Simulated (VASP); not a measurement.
# K3Cd (Fm-3m) in VASP: further runs, part 2 of 2

VASP 6.6.1.

**4. Single point, PBEsol**

This run uses another cell than the first one, of 49.00 Å³/atom.

INCAR

```
PREC = Accurate ; ENCUT = 520
EDIFF = 1E-6 ; ISMEAR = -1
SIGMA = 0.05 ; LREAL = F
LASPH = T ; NELM = 60
ALGO = Normal ; ISIF = 2
LWAVE = F ; LCHARG = F
GGA = PS ; NBANDS = 28
```

KPOINTS

```
Automatic mesh
0
Gamma
  5 5 5
```

POSCAR

```
K3Cd
1.0
    0.0000000000      4.6103381300      4.6103381300
    4.6103381300      0.0000000000      4.6103381300
    4.6103381300      4.6103381300      0.0000000000
K Cd
3 1
Direct
    0.2500000000      0.2500000000      0.2500000000
    0.7500000000      0.7500000000      0.7500000000
    0.5000000000      0.5000000000      0.5000000000
    0.0000000000      0.0000000000      0.0000000000
```

Potentials or basis: VASP PAW PBE potentials, release 64 (K_sv, Cd).

Started as:

```console
$ cat potpaw_PBE.64/K_sv/POTCAR potpaw_PBE.64/Cd/POTCAR > POTCAR
$ mpirun -np 1 vasp_std > vasp.out
```

OUTCAR:

```text
PREC = Accurate
   ENCUT = 520
   EDIFF = 1E-6
   ISMEAR = -1
   LREAL = F
   LASPH = T
   NELM = 60
   ISIF = 2
   GGA = PS

 ion  position               nearest neighbor table
   1  0.250  0.250  0.250-
   2  0.750  0.750  0.750-
   3  0.500  0.500  0.500-
   4  0.000  0.000  0.000-

  LATTYP: Found a face centered cubic cell.
 ALAT       =     9.2206762600

  Lattice vectors:

 A1 = (   0.0000000000,   4.6103381300,   4.6103381300)
 A2 = (   4.6103381300,   0.0000000000,   4.6103381300)
 A3 = (   4.6103381300,   4.6103381300,   0.0000000000)

Analysis of symmetry for initial positions (statically):
=====================================================================
 Subroutine PRICEL returns:
 Original cell was already a primitive cell.

 Routine SETGRP: Setting up the symmetry group for a
 face centered cubic supercell.

 Subroutine GETGRP returns: Found 48 space group operations
 (whereof 48 operations were pure point group operations)
 out of a pool of 48 trial point group operations.

The static configuration has the point symmetry O_h .

Analysis of symmetry for dynamics (positions and initial velocities):
=====================================================================
 Subroutine PRICEL returns:
 Original cell was already a primitive cell.

 Routine SETGRP: Setting up the symmetry group for a
 face centered cubic supercell.

 Subroutine GETGRP returns: Found 48 space group operations
 (whereof 48 operations were pure point group operations)
 out of a pool of 48 trial point group operations.

The dynamic configuration has the point symmetry O_h .

 Subroutine INISYM returns: Found 48 space group operations
 (whereof 48 operations are pure point group operations),
 and found     1 'primitive' translations

----------------------------------------------------------------------------------------

                                     Primitive cell

  volume of cell :     195.9875

  direct lattice vectors                    reciprocal lattice vectors
     0.000000000  4.610338130  4.610338130    -0.108451915  0.108451915  0.108451915
     4.610338130  0.000000000  4.610338130     0.108451915 -0.108451915  0.108451915
     4.610338130  4.610338130  0.000000000     0.108451915  0.108451915 -0.108451915

  length of vectors
     6.520002711  6.520002711  6.520002711     0.187844227  0.187844227  0.187844227

  position of ions in fractional coordinates (direct lattice)
     0.250000000  0.250000000  0.250000000
     0.750000000  0.750000000  0.750000000
     0.500000000  0.500000000  0.500000000
     0.000000000  0.000000000  0.000000000

  ion indices of the primitive-cell ions
   primitive index   ion index
                 1           1
                 2           2
                 3           3
                 4           4

----------------------------------------------------------------------------------------

 KPOINTS: Automatic mesh

Automatic generation of k-mesh.
 Grid dimensions read from file:
 generate k-points for:    5    5    5

 Generating k-lattice:

  Cartesian coordinates                     Fractional coordinates (reciprocal lattice)
    -0.021690383  0.021690383  0.021690383     0.200000000  0.000000000  0.000000000
     0.021690383 -0.021690383  0.021690383     0.000000000  0.200000000  0.000000000
     0.021690383  0.021690383 -0.021690383     0.000000000  0.000000000  0.200000000

  Length of vectors
     0.037568845  0.037568845  0.037568845

  Shift w.r.t. Gamma in fractional coordinates (k-lattice)
     0.000000000  0.000000000  0.000000000

 Subroutine IBZKPT returns following result:
 ===========================================

 Found     10 irreducible k-points:

 Following reciprocal coordinates:
            Coordinates               Weight
  0.000000  0.000000  0.000000      1.000000
  0.200000  0.000000  0.000000      8.000000
  0.400000  0.000000  0.000000      8.000000
  0.200000  0.200000  0.000000      6.000000
  0.400000  0.200000  0.000000     24.000000
 -0.400000  0.200000  0.000000     24.000000
 -0.200000  0.200000  0.000000     12.000000
  0.400000  0.400000  0.000000      6.000000
 -0.400000  0.400000  0.000000     12.000000
 -0.400000  0.400000  0.200000     24.000000
   k-points           NKPTS =     10   k-points in BZ     NKDIM =     10   number of bands    NBANDS=     28
   number of dos      NEDOS =    301   number of ions     NIONS =      4
   total plane-waves  NPLWV = 110592
   dimension x,y,z NGX =    48 NGY =   48 NGZ =   48
   dimension x,y,z NGXF=    96 NGYF=   96 NGZF=   96
   ions per type =               3   1
   NGX,Y,Z   is equivalent  to a cutoff of  12.24, 12.24, 12.24 a.u.
   NGXF,Y,Z  is equivalent  to a cutoff of  24.48, 24.48, 24.48 a.u.
 SYSTEM =  unknown system
   PREC   = accura    normal or accurate (medium, high low for compatibility)
   ISTART =      0    job   : 0-new  1-cont  2-samecut
   ICHARG =      2    charge: 1-file 2-atom 10-const
   ISPIN  =      1    spin polarized calculation?
   LNONCOLLINEAR =      F non collinear calculations
   LSORBIT =      F    spin-orbit coupling
   LASPH  =      T    aspherical Exc in radial PAW
   ENCUT  =  520.0 eV  38.22 Ry    6.18 a.u.  12.12 12.12 12.12*2*pi/ulx,y,z
   NELM   =     60;   NELMIN=  2; NELMDL= -5     # of ELM steps
   EDIFF  = 0.1E-05   stopping-criterion for ELM
   LREAL  =      F    real-space projection
[... 7 lines left out ...]
   TEBEG  =    0.0;   TEEND  =   0.0 temperature during run
   PSTRESS=    0.0 pullay stress
   NELECT =      39.0000    total number of electrons
   NUPDOWN=      -1.0000    fix difference up-down
   EMIN   =  10.00;   EMAX   =-10.00  energy-range for DOS
   EFERMI =   0.00;   METHOD = LEGACY
   ISMEAR =    -1;   SIGMA  =   0.05  broadening in eV -4-tet -1-fermi 0-gaus
   EFERMI_NEDOS =   21; number of points for ismear=-14 and -15
   IALGO  =     38    algorithm
   IMIX   =      4    mixing-type and parameters
     AMIX     =   0.40;   BMIX     =  1.00
     AMIX_MAG =   1.60;   BMIX_MAG =  1.00
  volume/ion in A,a.u.               =      49.00       330.65
  Fermi-wavevector in a.u.,A,eV,Ry     =   0.955770  1.806144 12.428883  0.913497
  Thomas-Fermi vector in A             =   2.084638
   LORBIT       =      0    0 simple, 1 ext, 2 COOP (PROOUT), +10 PAW based schemes
   GGA     = PS    functional components
   LHFCALC =     F    Hartree Fock is set to
   AEXX    =    0.0000 exact exchange contribution
   IVDW    =     0    specifies the selected vdW correction
   LEPSILON=     F    determine dielectric tensor
   LRPA    =     F    only Hartree local field effects (RPA)
 non-spin polarized calculation
  energy-cutoff  :      520.00
  volume of cell :      195.99
 maximum number of plane-waves:      5296
   NGX = 25   NGY = 25   NGZ = 25

 number of electron      39.0000007 magnetization

 Free energy of the ion-electron system (eV)
  ---------------------------------------------------
  ext. energy  EPLUGINS =         0.00000000
  ---------------------------------------------------
  free energy    TOTEN  =        -4.32485939 eV

  energy without entropy =       -4.30540009  energy(sigma->0) =       -4.31512974

 E-fermi :   0.4822     XC(G=0):  -6.9379

 val. band max:        0.3717677845   @ k =  -0.4000   0.2000   0.0000
 cond. band min:       0.5458181455   @ k =  -0.4000   0.4000   0.2000
 fundamental gap:      0.1740503610
 Fermi energy:         0.4822138600

 k-point     1 :       0.0000    0.0000    0.0000
  band No.  band energies     occupation
      1     -31.5831      2.00000
      2     -31.1749      2.00000
      3     -31.1702      2.00000
      4     -15.1477      2.00000
      5     -15.1477      2.00000
      6     -15.1477      2.00000
[... 20 lines left out ...]
     27       2.8649      0.00000
     28       4.7064      0.00000

 k-point     2 :       0.2000    0.0000    0.0000
  band No.  band energies     occupation
      1     -31.5829      2.00000
      2     -31.1745      2.00000
      3     -31.1707      2.00000
      4     -15.1494      2.00000
      5     -15.1494      2.00000
      6     -15.1484      2.00000
[... 240 lines left out ...]
 k-point    10 :      -0.4000    0.4000    0.2000
  band No.  band energies     occupation
      1     -31.5825      2.00000
      2     -31.1732      2.00000
      3     -31.1724      2.00000
      4     -15.1580      2.00000
      5     -15.1523      2.00000
      6     -15.1472      2.00000
[... 20 lines left out ...]
     27       4.0040      0.00000
     28       4.4100      0.00000

------------------------ aborting loop because EDIFF is reached ----------------------------------------

  FORCE on cell =-STRESS in cart. coord.  units (eV):
  Direction    XX          YY          ZZ          XY          YZ          ZX
  --------------------------------------------------------------------------------------
  -------------------------------------------------------------------------------------
  Total       -0.1937170     -0.1937170     -0.1937170     -0.0000000      0.0000000     -0.0000000
  in kB       -1.5836160     -1.5836160     -1.5836160     -0.0000000      0.0000000     -0.0000000
  external PRESSURE =      -1.5836160 kB  Pullay stress =       0.0000000 kB

 VOLUME and BASIS-vectors are now :
 -----------------------------------------------------------------------------
  energy-cutoff  :      520.00
  volume of cell :      195.99
      direct lattice vectors                 reciprocal lattice vectors
     0.000000000  4.610338130  4.610338130    -0.108451915  0.108451915  0.108451915
     4.610338130  0.000000000  4.610338130     0.108451915 -0.108451915  0.108451915
     4.610338130  4.610338130  0.000000000     0.108451915  0.108451915 -0.108451915

 POSITION                                       TOTAL-FORCE (eV/Angst)
 -----------------------------------------------------------------------------------
      2.30517      2.30517      2.30517         0.000000      0.000000      0.000000
      6.91551      6.91551      6.91551        -0.000000     -0.000000     -0.000000
      4.61034      4.61034      4.61034         0.000000      0.000000     -0.000000
      0.00000      0.00000      0.00000         0.000000      0.000000     -0.000000
 -----------------------------------------------------------------------------------
    total drift:                               -0.000000     -0.000000     -0.000000

  FREE ENERGIE OF THE ION-ELECTRON SYSTEM (eV)
  ---------------------------------------------------
  free  energy   TOTEN  =        -4.3248593921 eV

  energy  without entropy=       -4.3054000886  energy(sigma->0) =       -4.31512974
```

OSZICAR:

```text
N       E                     dE             d eps       ncg     rms          rms(c)
DAV:   1     0.284672157508E+03    0.28467E+03   -0.17562E+04   560   0.118E+03
DAV:   2     0.165914167519E+02   -0.26808E+03   -0.26266E+03   592   0.346E+02
DAV:   3    -0.347331824952E+01   -0.20065E+02   -0.19940E+02   868   0.772E+01
DAV:   4    -0.434200543027E+01   -0.86869E+00   -0.86687E+00   804   0.127E+01
DAV:   5    -0.438597137319E+01   -0.43966E-01   -0.43956E-01   828   0.223E+00    0.415E+00
DAV:   6    -0.433538985258E+01    0.50582E-01   -0.13803E-01   644   0.227E+00    0.267E+00
DAV:   7    -0.432477914879E+01    0.10611E-01   -0.44491E-02   856   0.109E+00    0.108E+00
DAV:   8    -0.432480743175E+01   -0.28283E-04   -0.69662E-03   724   0.406E-01    0.140E-01
DAV:   9    -0.432481422586E+01   -0.67941E-05   -0.70490E-04   700   0.136E-01    0.567E-02
DAV:  10    -0.432486758995E+01   -0.53364E-04   -0.15173E-04   760   0.734E-02    0.302E-02
DAV:  11    -0.432486110055E+01    0.64894E-05   -0.17442E-05   708   0.256E-02    0.147E-02
DAV:  12    -0.432486005318E+01    0.10474E-05   -0.19978E-06   584   0.732E-03    0.521E-03
DAV:  13    -0.432485939206E+01    0.66112E-06   -0.27523E-07   360   0.345E-03
   1 F= -.43248594E+01 E0= -.43151297E+01  d E =-.194593E-01
```

Run time: 67 s. Hardware: 1 thread of AMD EPYC 7R43 (Zen 3), shared host; peak memory 0.29 GiB.

Results:

- Free energy: -4.3249 eV
- Pressure: -0.2 GPa
- Band gap on the k mesh: zero (an odd number of electrons rules out a gap without spin polarisation)

Levels at points of the mesh, in eV from the Fermi level:
| k point | band 17 | band 18 | band 19 | band 20 | band 21 | band 22 |
| --- | --- | --- | --- | --- | --- | --- |
| (0.00, 0.00, 0.00) | -8.54 | -3.95 | 0.83 | 0.85 | 0.85 | 0.85 |

Caveat: the PAW data sets were made with another functional, which shifts forces and pressure a little.

**5. Overview**

```csv
cell,gap on the mesh (eV),pressure (GPa)
"a = 6.409 Å, angles 60.0°, 4 atoms",none,0.1
"a = 6.465 Å, angles 60.0°, 4 atoms",none,0.0
"a = 6.520 Å, angles 60.0°, 4 atoms",none,-0.2
```

Alike in all rows: task single point; level PBEsol; potentials or basis VASP PAW PBE potentials, release 64 (K_sv, Cd); no spin polarisation; k mesh 5 × 5 × 5; cutoff (eV) 520; smearing fermi-dirac 0.05 eV.

Caveats: the PAW data sets were made with another functional, which shifts forces and pressure a little.

Total energies depend on the potentials used, so only differences within one code and one set of settings carry meaning.

The gap in the log of VASP goes by the Fermi energy; the results here count the filled bands.